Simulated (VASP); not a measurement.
# LiBH4 (F-43m) in VASP: further runs

The runs below take LiBH4 through single point, with PBEsol.

Everything below comes from runs of VASP 6.6.1. Logs are shortened: lines on timing, memory, paths and dates and some standing lists are left out, and cuts for length are marked.

## (1) The cell of the first run

It takes space group F-43m (No. 216, cubic). Conventional cell: a = 5.761 Å, b = 5.761 Å, c = 5.761 Å, α = 90.00°, β = 90.00°, γ = 90.00°. Li (site symmetry -43m) has 12 H at 2.39 Å and 6 B at 2.88 Å within 3.2 Å. Within 1.6 Å of B (site symmetry -43m) lie 4 H at 1.23 Å. Within 1.6 Å of H (site symmetry 3m) lie 1 B at 1.23 Å.

## (2) Single point, PBEsol

INCAR

```
SYSTEM = LiBH4
PREC     = Accurate       ! precision mode
ENCUT    = 750            ! plane-wave cutoff, eV
EDIFF    = 1E-6           ! SCF threshold, eV
ISMEAR   = 0              ! smearing method
SIGMA    = 0.01           ! smearing width, eV
LREAL    = .FALSE.        ! projectors in reciprocal space
LASPH    = .TRUE.         ! aspherical terms in the spheres
NELM     = 120            ! most SCF steps
ALGO     = Normal         ! electronic algorithm
ISIF     = 2              ! what is computed and relaxed
LWAVE    = .FALSE.        ! write WAVECAR
LCHARG   = .FALSE.        ! write CHGCAR
GGA      = PS             ! functional
NBANDS   = 14             ! bands
GGA_COMPAT= .FALSE.
```

KPOINTS

```
Automatic mesh
0
G
  5 5 5
  0 0 0
```

POSCAR

```
LiBH4
1.0
    0.0000000000      2.8804772919      2.8804772919
    2.8804772919      0.0000000000      2.8804772919
    2.8804772919      2.8804772919      0.0000000000
Li B H
1 1 4
Direct
    0.0000000000      0.0000000000      0.0000000000
    0.5000000000      0.5000000000      0.5000000000
    0.3767870000      0.3767870000      0.3767870000
    0.8696400000      0.3767870000      0.3767870000
    0.3767870000      0.3767870000      0.8696400000
    0.3767870000      0.8696400000      0.3767870000
```

Potentials or basis: VASP PAW PBE potentials, release 64 (Li_sv, B, H).

Command:

```bash
cat potpaw_PBE.64/Li_sv/POTCAR potpaw_PBE.64/B/POTCAR potpaw_PBE.64/H/POTCAR > POTCAR
mpirun -np 1 vasp_std > vasp.out
```

OUTCAR:

```text
SYSTEM = LiBH4
   PREC = Accurate
   ENCUT = 750
   EDIFF = 1E-6
   ISMEAR = 0
   LREAL = .FALSE.
   LASPH = .TRUE.
   NELM = 120
   ISIF = 2
   GGA = PS

 ion  position               nearest neighbor table
   1  0.000  0.000  0.000-
   2  0.500  0.500  0.500-   3 1.23   4 1.23   5 1.23   6 1.23
   3  0.377  0.377  0.377-   2 1.23
   4  0.870  0.377  0.377-   2 1.23
   5  0.377  0.377  0.870-   2 1.23
   6  0.377  0.870  0.377-   2 1.23

  LATTYP: Found a face centered cubic cell.
 ALAT       =     5.7609545838

  Lattice vectors:

 A1 = (   0.0000000000,   2.8804772919,   2.8804772919)
 A2 = (   2.8804772919,   0.0000000000,   2.8804772919)
 A3 = (   2.8804772919,   2.8804772919,   0.0000000000)

Analysis of symmetry for initial positions (statically):
=====================================================================
 Subroutine PRICEL returns:
 Original cell was already a primitive cell.

 Routine SETGRP: Setting up the symmetry group for a
 face centered cubic supercell.

 Subroutine GETGRP returns: Found 24 space group operations
 (whereof 24 operations were pure point group operations)
 out of a pool of 48 trial point group operations.

The static configuration has the point symmetry T_d .

Analysis of symmetry for dynamics (positions and initial velocities):
=====================================================================
 Subroutine PRICEL returns:
 Original cell was already a primitive cell.

 Routine SETGRP: Setting up the symmetry group for a
 face centered cubic supercell.

 Subroutine GETGRP returns: Found 24 space group operations
 (whereof 24 operations were pure point group operations)
 out of a pool of 48 trial point group operations.

The dynamic configuration has the point symmetry T_d .

 Subroutine INISYM returns: Found 24 space group operations
 (whereof 24 operations are pure point group operations),
 and found     1 'primitive' translations

----------------------------------------------------------------------------------------

                                     Primitive cell

  volume of cell :      47.7995

  direct lattice vectors                    reciprocal lattice vectors
     0.000000000  2.880477292  2.880477292    -0.173582344  0.173582344  0.173582344
     2.880477292  0.000000000  2.880477292     0.173582344 -0.173582344  0.173582344
     2.880477292  2.880477292  0.000000000     0.173582344  0.173582344 -0.173582344

  length of vectors
     4.073610052  4.073610052  4.073610052     0.300653439  0.300653439  0.300653439

  position of ions in fractional coordinates (direct lattice)
     0.000000000  0.000000000  0.000000000
     0.500000000  0.500000000  0.500000000
     0.376787000  0.376787000  0.376787000
     0.869640000  0.376787000  0.376787000
     0.376787000  0.376787000  0.869640000
     0.376787000  0.869640000  0.376787000

  ion indices of the primitive-cell ions
   primitive index   ion index
                 1           1
                 2           2
                 3           3
                 4           4
                 5           5
                 6           6

----------------------------------------------------------------------------------------

 KPOINTS: Automatic mesh

Automatic generation of k-mesh.
 Grid dimensions read from file:
 generate k-points for:    5    5    5

 Generating k-lattice:

  Cartesian coordinates                     Fractional coordinates (reciprocal lattice)
    -0.034716469  0.034716469  0.034716469     0.200000000  0.000000000  0.000000000
     0.034716469 -0.034716469  0.034716469     0.000000000  0.200000000  0.000000000
     0.034716469  0.034716469 -0.034716469     0.000000000  0.000000000  0.200000000

  Length of vectors
     0.060130688  0.060130688  0.060130688

  Shift w.r.t. Gamma in fractional coordinates (k-lattice)
     0.000000000  0.000000000  0.000000000

 Subroutine IBZKPT returns following result:
 ===========================================

 Found     10 irreducible k-points:

 Following reciprocal coordinates:
            Coordinates               Weight
  0.000000  0.000000  0.000000      1.000000
  0.200000  0.000000  0.000000      8.000000
  0.400000  0.000000  0.000000      8.000000
  0.200000  0.200000  0.000000      6.000000
  0.400000  0.200000  0.000000     24.000000
 -0.400000  0.200000  0.000000     24.000000
 -0.200000  0.200000  0.000000     12.000000
  0.400000  0.400000  0.000000      6.000000
 -0.400000  0.400000  0.000000     12.000000
 -0.400000  0.400000  0.200000     24.000000
   k-points           NKPTS =     10   k-points in BZ     NKDIM =     10   number of bands    NBANDS=     14
   number of dos      NEDOS =    301   number of ions     NIONS =      6
   total plane-waves  NPLWV =  46656
   dimension x,y,z NGX =    36 NGY =   36 NGZ =   36
   dimension x,y,z NGXF=    72 NGYF=   72 NGZF=   72
   ions per type =               1   1   4
   NGX,Y,Z   is equivalent  to a cutoff of  14.69, 14.69, 14.69 a.u.
   NGXF,Y,Z  is equivalent  to a cutoff of  29.38, 29.38, 29.38 a.u.
 SYSTEM =  LiBH4
   PREC   = accura    normal or accurate (medium, high low for compatibility)
   ISTART =      0    job   : 0-new  1-cont  2-samecut
   ICHARG =      2    charge: 1-file 2-atom 10-const
   ISPIN  =      1    spin polarized calculation?
   LNONCOLLINEAR =      F non collinear calculations
   LSORBIT =      F    spin-orbit coupling
   LASPH  =      T    aspherical Exc in radial PAW
   ENCUT  =  750.0 eV  55.12 Ry    7.42 a.u.   9.10  9.10  9.10*2*pi/ulx,y,z
   NELM   =    120;   NELMIN=  2; NELMDL= -5     # of ELM steps
   EDIFF  = 0.1E-05   stopping-criterion for ELM
   LREAL  =      F    real-space projection
[... 7 lines left out ...]
   TEBEG  =    0.0;   TEEND  =   0.0 temperature during run
   PSTRESS=    0.0 pullay stress
   NELECT =      10.0000    total number of electrons
   NUPDOWN=      -1.0000    fix difference up-down
   EMIN   =  10.00;   EMAX   =-10.00  energy-range for DOS
   EFERMI =   0.00;   METHOD = LEGACY
   ISMEAR =     0;   SIGMA  =   0.01  broadening in eV -4-tet -1-fermi 0-gaus
   EFERMI_NEDOS =   21; number of points for ismear=-14 and -15
   IALGO  =     38    algorithm
   IMIX   =      4    mixing-type and parameters
     AMIX     =   0.40;   BMIX     =  1.00
     AMIX_MAG =   1.60;   BMIX_MAG =  1.00
  volume/ion in A,a.u.               =       7.97        53.76
  Fermi-wavevector in a.u.,A,eV,Ry     =   0.971853  1.836535 12.850667  0.944497
  Thomas-Fermi vector in A             =   2.102103
   LORBIT       =      0    0 simple, 1 ext, 2 COOP (PROOUT), +10 PAW based schemes
   GGA     = PS    functional components
   LHFCALC =     F    Hartree Fock is set to
   AEXX    =    0.0000 exact exchange contribution
   IVDW    =     0    specifies the selected vdW correction
   LEPSILON=     F    determine dielectric tensor
   LRPA    =     F    only Hartree local field effects (RPA)
 non-spin polarized calculation
 Gauss-broadening in eV      SIGMA  =   0.01
  energy-cutoff  :      750.00
  volume of cell :       47.80
 maximum number of plane-waves:      2251
   NGX = 19   NGY = 19   NGZ = 19

 number of electron      10.0000003 magnetization

 Free energy of the ion-electron system (eV)
  ---------------------------------------------------
  ext. energy  EPLUGINS =         0.00000000
  ---------------------------------------------------
  free energy    TOTEN  =       -23.75386589 eV

  energy without entropy =      -23.75386589  energy(sigma->0) =      -23.75386589

 E-fermi :  -2.1082     XC(G=0):  -8.1010

 val. band max:       -2.2223771240   @ k =   0.0000   0.0000   0.0000
 cond. band min:       3.8249862403   @ k =   0.4000   0.0000   0.0000
 fundamental gap:      6.0473633643
 Fermi energy:        -2.1081550375

 k-point     1 :       0.0000    0.0000    0.0000
  band No.  band energies     occupation
      1     -45.9243      2.00000
      2      -9.8971      2.00000
      3      -2.2224      2.00000
      4      -2.2224      2.00000
      5      -2.2224      2.00000
      6       4.8238      0.00000
      7       6.4852      0.00000
      8       6.4852      0.00000
      9       6.4852      0.00000
     10       8.4044      0.00000
     11      10.0724      0.00000
     12      10.0724      0.00000
     13      10.0724      0.00000
     14      11.9035      0.00000

 k-point     2 :       0.2000    0.0000    0.0000
  band No.  band energies     occupation
      1     -45.9242      2.00000
      2      -9.5749      2.00000
      3      -3.2906      2.00000
      4      -2.3317      2.00000
      5      -2.3317      2.00000
      6       4.7553      0.00000
      7       6.2181      0.00000
      8       6.6203      0.00000
      9       6.6203      0.00000
     10       9.2630      0.00000
     11       9.2630      0.00000
     12       9.3768      0.00000
     13      12.0234      0.00000
     14      14.4482      0.00000

 k-point     3 :       0.4000    0.0000    0.0000
  band No.  band energies     occupation
      1     -45.9239      2.00000
      2      -8.8444      2.00000
      3      -4.9537      2.00000
      4      -2.4925      2.00000
      5      -2.4925      2.00000
      6       3.8250      0.00000
      7       6.1551      0.00000
      8       6.1551      0.00000
      9       8.0509      0.00000
     10       9.8826      0.00000
     11      10.8236      0.00000
     12      10.8236      0.00000
     13      13.6290      0.00000
     14      14.9627      0.00000
[... 86 lines left out ...]
 k-point     9 :      -0.4000    0.4000    0.0000
  band No.  band energies     occupation
      1     -45.9237      2.00000
      2      -8.0374      2.00000
      3      -5.5671      2.00000
      4      -3.4717      2.00000
      5      -3.0260      2.00000
      6       4.2814      0.00000
      7       5.3179      0.00000
      8       7.7195      0.00000
      9       8.2648      0.00000
     10       9.1941      0.00000
     11      11.2666      0.00000
     12      12.3938      0.00000
     13      15.0319      0.00000
     14      16.1163      0.00000

 k-point    10 :      -0.4000    0.4000    0.2000
  band No.  band energies     occupation
      1     -45.9237      2.00000
      2      -8.2266      2.00000
      3      -5.2954      2.00000
      4      -3.4682      2.00000
      5      -3.0043      2.00000
      6       5.1299      0.00000
      7       5.6519      0.00000
      8       6.2812      0.00000
      9       7.9079      0.00000
     10       9.5278      0.00000
     11      10.9475      0.00000
     12      12.4205      0.00000
     13      14.4897      0.00000
     14      15.7466      0.00000

------------------------ aborting loop because EDIFF is reached ----------------------------------------

  FORCE on cell =-STRESS in cart. coord.  units (eV):
  Direction    XX          YY          ZZ          XY          YZ          ZX
  --------------------------------------------------------------------------------------
  -------------------------------------------------------------------------------------
  Total       -0.5104045     -0.5104045     -0.5104045     -0.0000000      0.0000000      0.0000000
  in kB      -17.1080978    -17.1080978    -17.1080978     -0.0000000      0.0000000      0.0000000
  external PRESSURE =     -17.1080978 kB  Pullay stress =       0.0000000 kB

 VOLUME and BASIS-vectors are now :
 -----------------------------------------------------------------------------
  energy-cutoff  :      750.00
  volume of cell :       47.80
      direct lattice vectors                 reciprocal lattice vectors
     0.000000000  2.880477292  2.880477292    -0.173582344  0.173582344  0.173582344
     2.880477292  0.000000000  2.880477292     0.173582344 -0.173582344  0.173582344
     2.880477292  2.880477292  0.000000000     0.173582344  0.173582344 -0.173582344

 POSITION                                       TOTAL-FORCE (eV/Angst)
 -----------------------------------------------------------------------------------
      0.00000      0.00000      0.00000        -0.000000     -0.000000     -0.000000
      2.88048      2.88048      2.88048        -0.000000     -0.000000     -0.000000
      2.17065      2.17065      2.17065         0.026845      0.026845      0.026845
      2.17065      3.59030      3.59030         0.026845     -0.026845     -0.026845
      3.59030      3.59030      2.17065        -0.026845     -0.026845      0.026845
      3.59030      2.17065      3.59030        -0.026845      0.026845     -0.026845
 -----------------------------------------------------------------------------------
    total drift:                               -0.000297     -0.000297     -0.000297

  FREE ENERGIE OF THE ION-ELECTRON SYSTEM (eV)
  ---------------------------------------------------
  free  energy   TOTEN  =       -23.7538658898 eV

  energy  without entropy=      -23.7538658898  energy(sigma->0) =      -23.75386589
```

Wall time 26 s (1 thread of AMD EPYC 7R43 (Zen 3), shared host); peak memory 0.16 GiB.

What came out:

| Quantity | Value |
| --- | --- |
| Free energy | -23.7539 eV |
| Pressure | -1.7 GPa |
| Largest force | 0.046 eV/Å |
| Band gap on the k mesh | 6.05 eV (least direct gap 6.32 eV) |

Forces on the atoms (eV/Å):
```
Li   0.000  0.000  0.000
B    0.000  0.000  0.000
H    0.027  0.027  0.027
H    0.027 -0.027 -0.027
H   -0.027 -0.027  0.027
H   -0.027  0.027 -0.027
```

Caveat: the PAW data sets were made with another functional, which shifts forces and pressure a little; an odd mesh through Γ misses points on the zone boundary, where band edges can lie.

## (3) Single point, PBEsol

This run uses another cell than the first one, of 8.17 Å³/atom.

INCAR

```
SYSTEM = LiBH4
PREC = Accurate
ENCUT = 750
EDIFF = 1E-6
ISMEAR = 0
SIGMA = 0.01
LREAL = .False.
LASPH = .True.
NELM = 120
ALGO = Normal
ISIF = 2
LWAVE = .False.
LCHARG = .False.
GGA = PS
NBANDS = 14
GGA_COMPAT = .False.
```

KPOINTS

```
regular mesh
0
Gamma
  5 5 5
  0 0 0
```

Changes to POSCAR since step 2:

```diff
@@ -2,5 +2,5 @@
 1.0
-    0.0000000000      2.8804772919      2.8804772919
-    2.8804772919      0.0000000000      2.8804772919
-    2.8804772919      2.8804772919      0.0000000000
+    0.0000000000      2.9052036283      2.9052036283
+    2.9052036283      0.0000000000      2.9052036283
+    2.9052036283      2.9052036283      0.0000000000
 Li B H
```

Potentials or basis: VASP PAW PBE potentials, release 64 (Li_sv, B, H).

Command:

```bash
cat potpaw_PBE.64/Li_sv/POTCAR potpaw_PBE.64/B/POTCAR potpaw_PBE.64/H/POTCAR > POTCAR
mpirun -np 1 vasp_std > vasp.out
```

Run time: 28 s. Hardware: 1 thread of AMD EPYC 7R43 (Zen 3), shared host; peak memory 0.19 GiB.

It converged, with:

- Free energy: -23.7357 eV
- Pressure: -3.0 GPa
- Largest force: 0.223 eV/Å
- Band gap on the k mesh: 5.98 eV (least direct gap 6.24 eV)

Forces on the atoms (eV/Å):
```
Li   0.000  0.000  0.000
B    0.000  0.000  0.000
H    0.129  0.129  0.129
H    0.129 -0.129 -0.129
H   -0.129 -0.129  0.129
H   -0.129  0.129 -0.129
```

Levels at points of the mesh, in eV from the valence-band top:
| k point | band 2 | band 3 | band 4 | band 5 | band 6 | band 7 | band 8 | band 9 |
| --- | --- | --- | --- | --- | --- | --- | --- | --- |
| (0.00, 0.00, 0.00) | -7.56 | 0.00 | 0.00 | 0.00 | 6.88 | 8.62 | 8.62 | 8.62 |

Caveat: the cell stands under tension; the PAW data sets were made with another functional, which shifts forces and pressure a little; an odd mesh through Γ misses points on the zone boundary, where band edges can lie.

[end of part 1 of 2]
